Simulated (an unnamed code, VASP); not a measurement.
**Cross-check of Co3Sn2S2 between VASP and the unnamed code**

Aim: how closely do two programs agree when they are given the same cell, functional and k mesh?

Calculated with the unnamed code; plane waves, with VASP 6.6.1 beside it; band structure at r2SCAN, band structure at LDA, DFT+U and band structure at r2SCAN, DFT+U.

In doubt: on Fe and Co compounds r2SCAN can change the orbital order between nearby geometries, unless the shell is half filled, which bears on forces and vibrations.

**1. Set-up**

It takes space group R-3m (No. 166, trigonal). Conventional cell: a = 5.357 Å, b = 5.357 Å, c = 13.127 Å, α = 90.00°, β = 90.00°, γ = 120.00°. Nearest to Sn lie 6 Co at 2.68 Å and 6 S at 3.16 Å. Sn has 6 Co at 2.68 Å and 2 S at 2.85 Å nearest. Nearest to Co lie 2 S at 2.17 Å. Nearest to S lie 3 Co at 2.17 Å and 4 Sn at 2.85 to 3.16 Å. Farther neighbours and most contacts between anions are not listed.

As a file:

```xyz
7
Lattice="2.6787 1.5465 4.3758 -2.6787 1.5465 4.3758 0.0000 -3.0931 4.3758" Properties=species:S:1:pos:R:3 pbc="T T T"
Sn    0.0000    0.0000    0.0000
Sn    0.0000    0.0000    6.5637
Co   -1.3393    0.7733    2.1879
Co    1.3393    0.7733    2.1879
Co    0.0000   -1.5465    2.1879
S     0.0000    0.0000    9.4123
S     0.0000    0.0000    3.7151
```

**2. VASP: band structure, r2SCAN**

The same path points are solved in both programs, so levels can be compared one by one.

Lines of VASP's logs that name or quote its potential files are left out.

INCAR

```
SYSTEM = Co3Sn2S2
PREC = Accurate
ENCUT = 350
EDIFF = 1E-06
NELM = 100
ISMEAR = 0
SIGMA = 0.03
LREAL = .FALSE.
ALGO = Normal
METAGGA = R2SCAN
LASPH = .TRUE.
NBANDS = 60
ISPIN = 2
MAGMOM = 0 0 2 2 2 0 0
LMAXMIX = 4
LORBIT = 11
LWAVE = .FALSE.
LCHARG = .FALSE.
KPAR = 8
```

POSCAR

```
Co3Sn2S2
1.0
    2.6786950000      1.5465452793      4.3758000000
   -2.6786950000      1.5465452793      4.3758000000
    0.0000000000     -3.0930905587      4.3758000000
Sn Co S
2 3 2
Direct
    0.0000000000      0.0000000000      0.0000000000
    0.5000000000      0.5000000000      0.5000000000
    0.0000000000      0.5000000000      0.0000000000
    0.5000000000      0.0000000000      0.0000000000
    0.0000000000      0.0000000000      0.5000000000
    0.7170000000      0.7170000000      0.7170000000
    0.2830000000      0.2830000000      0.2830000000
```

KPOINTS

```
Automatic mesh
0
Gamma
6 6 6
0 0 0
```

KPOINTS_OPT

```
Line mode
8
Line-mode
Reciprocal
  0.00000000   0.00000000   0.00000000 GAMMA
  0.50000000   0.00000000   0.00000000 L

  0.50000000   0.00000000   0.00000000 L
  0.50000000   0.24994252  -0.24994252 B1

  0.75005748   0.50000000   0.24994252 B
  0.50000000   0.50000000   0.50000000 Z

  0.50000000   0.50000000   0.50000000 Z
  0.00000000   0.00000000   0.00000000 GAMMA

  0.00000000   0.00000000   0.00000000 GAMMA
  0.37497126   0.00000000  -0.37497126 X

  0.62502874   0.37497126   0.00000000 Q
  0.50000000   0.50000000   0.00000000 F

  0.50000000   0.50000000   0.00000000 F
  0.62502874   0.62502874   0.24994252 P1

  0.62502874   0.62502874   0.24994252 P1
  0.50000000   0.50000000   0.50000000 Z

  0.50000000   0.00000000   0.00000000 L
  0.75005748   0.37497126   0.37497126 P
```

PAW data sets: Sn_d, Co and S (PBE family, release 64).

Launch:

```bash
$ mpirun -np 8 vasp_std
```

Numbers of over 12 decimals in the logs are rounded to 6 here.

What it wrote:

```text
[banner, memory and clock lines left out]
running    8 mpi-ranks, on    1 nodes
 distrk:  each k-point on    1 cores,    8 groups
 distr:  one band on    1 cores,    1 groups

 POSCAR found type information on POSCAR SnCoS
 POSCAR found :  3 types and       7 ions
|                                                                             |
|           W    W    AA    RRRRR   N    N  II  N    N   GGGG   !!!           |
|           W    W   A  A   R    R  NN   N  II  NN   N  G    G  !!!           |
|           W    W  A    A  R    R  N N  N  II  N N  N  G       !!!           |
|           W WW W  AAAAAA  RRRRR   N  N N  II  N  N N  G  GGG   !            |
|           WW  WW  A    A  R   R   N   NN  II  N   NN  G    G                |
|           W    W  A    A  R    R  N    N  II  N    N   GGGG   !!!           |
|                                                                             |
|     For optimal performance we recommend to set                             |
|       NCORE = 2 up to number-of-cores-per-socket                            |
|     NCORE specifies how many cores store one orbital (NPAR=cpu/NCORE).      |
|     This setting can greatly improve the performance of VASP for DFT.       |
|     The default, NCORE=1 might be grossly inefficient on modern             |
|     multi-core architectures or massively parallel machines. Do your        |
|     Unfortunately you need to use the default for GW and RPA                |
|     calculations (for HF NCORE is supported but not extensively tested      |
|     yet).                                                                   |
|                                                                             |

|                                                                             |
|               ----> ADVICE to this user running VASP <----                  |
|                                                                             |
|     You enforced a specific xc type in the INCAR file but a different       |
|     [... a line on the potential file left out ...]
|     I HOPE YOU KNOW WHAT YOU ARE DOING!                                     |
|                                                                             |

 LDA part: xc-table for (None), standard interpolation
 POSCAR, INCAR and KPOINTS ok, starting setup
 FFT: planning ... GRIDC
 FFT: planning ... GRID_SOFT
 FFT: planning ... GRID
 WAVECAR not read
 entering main loop
       N       E                     dE             d eps       ncg     rms          rms(c)
DAV:   1     0.516826965666E+03    0.51683E+03   -0.21264E+04  8268   0.128E+03
DAV:   2    -0.214248611694E+02   -0.53825E+03   -0.49467E+03  7696   0.371E+02
DAV:   3    -0.115871352044E+03   -0.94446E+02   -0.90039E+02  8332   0.140E+02
DAV:   4    -0.120919786149E+03   -0.50484E+01   -0.50110E+01  9028   0.357E+01
DAV:   5    -0.121062884953E+03   -0.14310E+00   -0.14304E+00 10208   0.555E+00    0.264E+01
DAV:   6    -0.120706527206E+03    0.35636E+00   -0.48170E+01  9208   0.814E+01    0.378E+01
DAV:   7    -0.106744782492E+03    0.13962E+02   -0.17502E+01  9420   0.559E+01    0.915E+00
DAV:   8    -0.107133889663E+03   -0.38911E+00   -0.19420E+00 10940   0.128E+01    0.541E+00
DAV:   9    -0.107236100709E+03   -0.10221E+00   -0.48686E-01 10072   0.561E+00    0.217E+00
DAV:  10    -0.107252538838E+03   -0.16438E-01   -0.90341E-02  9480   0.225E+00    0.102E+00
DAV:  11    -0.107262868262E+03   -0.10329E-01   -0.16942E-02  9608   0.833E-01    0.607E-01
DAV:  12    -0.107266124962E+03   -0.32567E-02   -0.39358E-03 10156   0.357E-01    0.184E-01
DAV:  13    -0.107266759686E+03   -0.63472E-03   -0.90677E-04  9564   0.204E-01    0.920E-02
DAV:  14    -0.107266844316E+03   -0.84631E-04   -0.18904E-04  9312   0.745E-02    0.512E-02
DAV:  15    -0.107266887591E+03   -0.43275E-04   -0.39709E-05  9552   0.373E-02    0.207E-02
DAV:  16    -0.107266895280E+03   -0.76890E-05   -0.15878E-05  8228   0.272E-02    0.105E-02
DAV:  17    -0.107266896003E+03   -0.72329E-06   -0.25971E-06  6848   0.957E-03
   1 F= -.10726690E+03 E0= -.10726618E+03  d E =-.143679E-02  mag=     1.0000
 Start KPOINTS_OPT (optional k-point list driver)
k-point batch [1-32\72]
       N       E                     dE             ncg
DAV:   1     0.196047731246E+05   -0.12898E+05     8240
DAV:   2     0.275533982571E+04   -0.16849E+05     7688
DAV:   3    -0.174870679074E+03   -0.29302E+04     8420
DAV:   4    -0.327051834656E+03   -0.15218E+03     8956
DAV:   5    -0.331402469189E+03   -0.43506E+01    10824
DAV:   6    -0.331515375568E+03   -0.11291E+00    11552
DAV:   7    -0.331517227716E+03   -0.18521E-02    10952
DAV:   8    -0.331517291349E+03   -0.63634E-04    10908
DAV:   9    -0.331517292449E+03   -0.10999E-05     6340
DAV:  10    -0.331517292729E+03   -0.27936E-06     5688
[...]
k-point batch [65-72\72]
       N       E                     dE             ncg
DAV:   1     0.398173381179E+05   -0.60058E+04     2108
DAV:   2     0.355601692388E+05   -0.42572E+04     1928
DAV:   3     0.348009436373E+05   -0.75923E+03     2108
DAV:   4     0.347597340854E+05   -0.41210E+02     2168
DAV:   5     0.347585689132E+05   -0.11652E+01     2624
DAV:   6     0.347585370998E+05   -0.31813E-01     2916
DAV:   7     0.347585366986E+05   -0.40118E-03     2656
DAV:   8     0.347585366827E+05   -0.15967E-04     2732
DAV:   9     0.347585366824E+05   -0.23677E-06     1504
```

OUTCAR, selected parts (step 2):

```text
ion  position               nearest neighbor table
   1  0.000  0.000  0.000-   3 2.68   4 2.68   3 2.68   4 2.68   5 2.68   5 2.68   6 3.16   7 3.16
                             6 3.16   7 3.16   6 3.16   7 3.16
   2  0.500  0.500  0.500-   5 2.68   5 2.68   4 2.68   3 2.68   3 2.68   4 2.68   6 2.85   7 2.85

  LATTYP: Found a trigonal (rhomboedric) cell.
 ALAT       =     5.3586224763
 COS(alpha) =     0.5002299723

 Subroutine GETGRP returns: Found 12 space group operations
 (whereof 12 operations were pure point group operations)

The static configuration has the point symmetry D_3d.

 Found     32 irreducible k-points:

   k-points           NKPTS =     32   k-points in BZ     NKDIM =     32   number of bands    NBANDS=     60

   dimension x,y,z NGX =    36 NGY =   36 NGZ =   36
   dimension x,y,z NGXF=    72 NGYF=   72 NGZF=   72

   ENCUT  =  350.0 eV  25.72 Ry    5.07 a.u.   8.17  8.17  8.17*2*pi/ulx,y,z

   NELECT =      67.0000    total number of electrons

 k-points in reciprocal lattice and weights: Automatic mesh
   0.00000000  0.00000000  0.00000000       0.005
   0.16666667  0.00000000  0.00000000       0.028
   0.33333333  0.00000000  0.00000000       0.028
   0.50000000  0.00000000  0.00000000       0.014
   0.16666667  0.16666667  0.00000000       0.028
   0.33333333  0.16666667  0.00000000       0.056
   0.50000000  0.16666667  0.00000000       0.056
  -0.33333333  0.16666667  0.00000000       0.056
  -0.16666667  0.16666667  0.00000000       0.028
[...]
-0.33333333  0.50000000  0.33333333       0.028
   0.50000000  0.50000000  0.50000000       0.005

 average (electrostatic) potential at core
       1-103.1315       2-102.9785       3 -83.4965       4 -83.4965       5 -83.4965
       6 -85.8916       7 -85.8916

 E-fermi :   9.5694

 spin component 1
 k-point     1 :       0.0000    0.0000    0.0000
  band No.  band energies     occupation
    ...
     32       8.6666      1.00000
     33       8.6666      1.00000
     34       9.0493      1.00000
     35       9.5050      0.99880
     36       9.5050      0.99880
     37       9.8192      0.00000
     38      10.4047      0.00000
     39      13.2999      0.00000
     40      13.2999      0.00000
     41      13.7147      0.00000
    ...

 k-point     2 :       0.1667    0.0000    0.0000
  band No.  band energies     occupation
    ...
     31       8.4126      1.00000
     32       8.6932      1.00000
     33       8.7456      1.00000
     34       9.1991      1.00000
     35       9.5651      0.58093
     36       9.6452      0.00018
     37      10.4455      0.00000
     38      10.6180      0.00000
     39      12.7567      0.00000
     40      12.9427      0.00000
    ...

 k-point     3 :       0.3333    0.0000    0.0000
  band No.  band energies     occupation
    ...
     31       8.4819      1.00000
     32       8.5974      1.00000
     33       8.9489      1.00000
     34       9.5306      0.96627
     35       9.5339      0.95286
     36      10.2376      0.00000
     37      10.5427      0.00000
     38      12.0049      0.00000
     39      12.3929      0.00000
     40      12.5461      0.00000
    ...

 k-point     4 :       0.5000    0.0000    0.0000
  band No.  band energies     occupation
    ...
     29       8.3003      1.00000
     30       8.3084      1.00000
     31       8.5334      1.00000
     32       8.5376      1.00000
     33       9.1867      1.00000
     34       9.6391      0.00051
     35       9.7253      0.00000
     36      10.1504      0.00000
     37      11.0577      0.00000
     38      11.6541      0.00000
    ...

 k-point     5 :       0.1667    0.1667    0.0000
  band No.  band energies     occupation
    ...
     30       8.3662      1.00000
     31       8.4122      1.00000
     32       8.6663      1.00000
     33       8.7338      1.00000
     34       9.1165      1.00000
     35       9.7674      0.00000
     36       9.9605      0.00000
     37      10.3941      0.00000
     38      10.7921      0.00000
     39      12.3843      0.00000
    ...

 k-point     6 :       0.3333    0.1667    0.0000
  band No.  band energies     occupation
    ...
     30       8.3749      1.00000
     31       8.4430      1.00000
     32       8.6870      1.00000
     33       8.7939      1.00000
     34       9.2342      1.00000
     35       9.9490      0.00000
     36      10.3531      0.00000
     37      11.0663      0.00000
     38      11.7024      0.00000
     39      11.8129      0.00000
    ...

  Total       -1.2468202     -1.2468202     -2.5918474      0.0000000      0.0000000     -0.0000000
  in kB      -18.3662203    -18.3662203    -38.1790739      0.0000000      0.0000000     -0.0000000
  external PRESSURE =     -24.9705048 kB  Pullay stress =       0.0000000 kB

  energy-cutoff  :      350.00
  volume of cell :      108.77
      direct lattice vectors                 reciprocal lattice vectors
     2.678695000  1.546545279  4.375800000     0.186658056  0.107767079  0.076176547
    -2.678695000  1.546545279  4.375800000    -0.186658056  0.107767079  0.076176547
     0.000000000 -3.093090559  4.375800000     0.000000000 -0.215534157  0.076176547

 POSITION                                       TOTAL-FORCE (eV/Angst)
 -----------------------------------------------------------------------------------
      0.00000      0.00000      0.00000         0.000000     -0.000000     -0.000000
      0.00000     -0.00000      6.56370         0.000000     -0.000000      0.000000
     -1.33935      0.77327      2.18790         0.000000     -0.000000     -0.000000
      1.33935      0.77327      2.18790         0.000000     -0.000000      0.000000
      0.00000     -1.54655      2.18790        -0.000000     -0.000000      0.000000
      0.00000     -0.00000      9.41235         0.000000     -0.000000      0.740685
      0.00000     -0.00000      3.71505         0.000000      0.000000     -0.740685
 -----------------------------------------------------------------------------------
    total drift:                               -0.000000      0.000000     -0.000000

  FREE ENERGIE OF THE ION-ELECTRON SYSTEM (eV)
  ---------------------------------------------------
  free  energy   TOTEN  =      -107.2668960034 eV

  energy  without entropy=     -107.2654592173  energy(sigma->0) =     -107.26617761

 total charge
# of ion       s       p       d       tot
------------------------------------------
    1        1.143   1.066  10.035  12.245
    2        1.147   1.098  10.042  12.286
    3        0.418   0.559   7.474   8.451
    4        0.418   0.559   7.474   8.451
    5        0.418   0.559   7.474   8.451
    6        1.332   2.379   0.000   3.711
    7        1.332   2.379   0.000   3.711
--------------------------------------------------
tot          6.208   8.598  42.498  57.305

 magnetization (x)
# of ion       s       p       d       tot
------------------------------------------
    1        0.003  -0.050  -0.010  -0.057
    2        0.014  -0.054  -0.010  -0.050
    3       -0.001  -0.016   0.446   0.429
    4       -0.001  -0.016   0.446   0.429
    5       -0.001  -0.016   0.446   0.429
    6       -0.002  -0.011   0.000  -0.012
    7       -0.002  -0.011   0.000  -0.012
--------------------------------------------------
tot          0.010  -0.172   1.320   1.157

[... 6 further parts left out ...]
```

The magnetic state follows from one typed start and may not be the lowest.

[end of part 1 of 3]

[Lines on the potential files, build, host, timing and source positions are cut from VASP's logs without a mark.]

[Logs are printed without paths, hosts, clocks, repeated set-up lines and the standing remarks that a program may print on its own settings, such as how far it seeks lower states.]

[Hosts, paths, dates, database ids (printed as entryN), source tags and the programs' standing remarks are cut or masked in the printed files.]
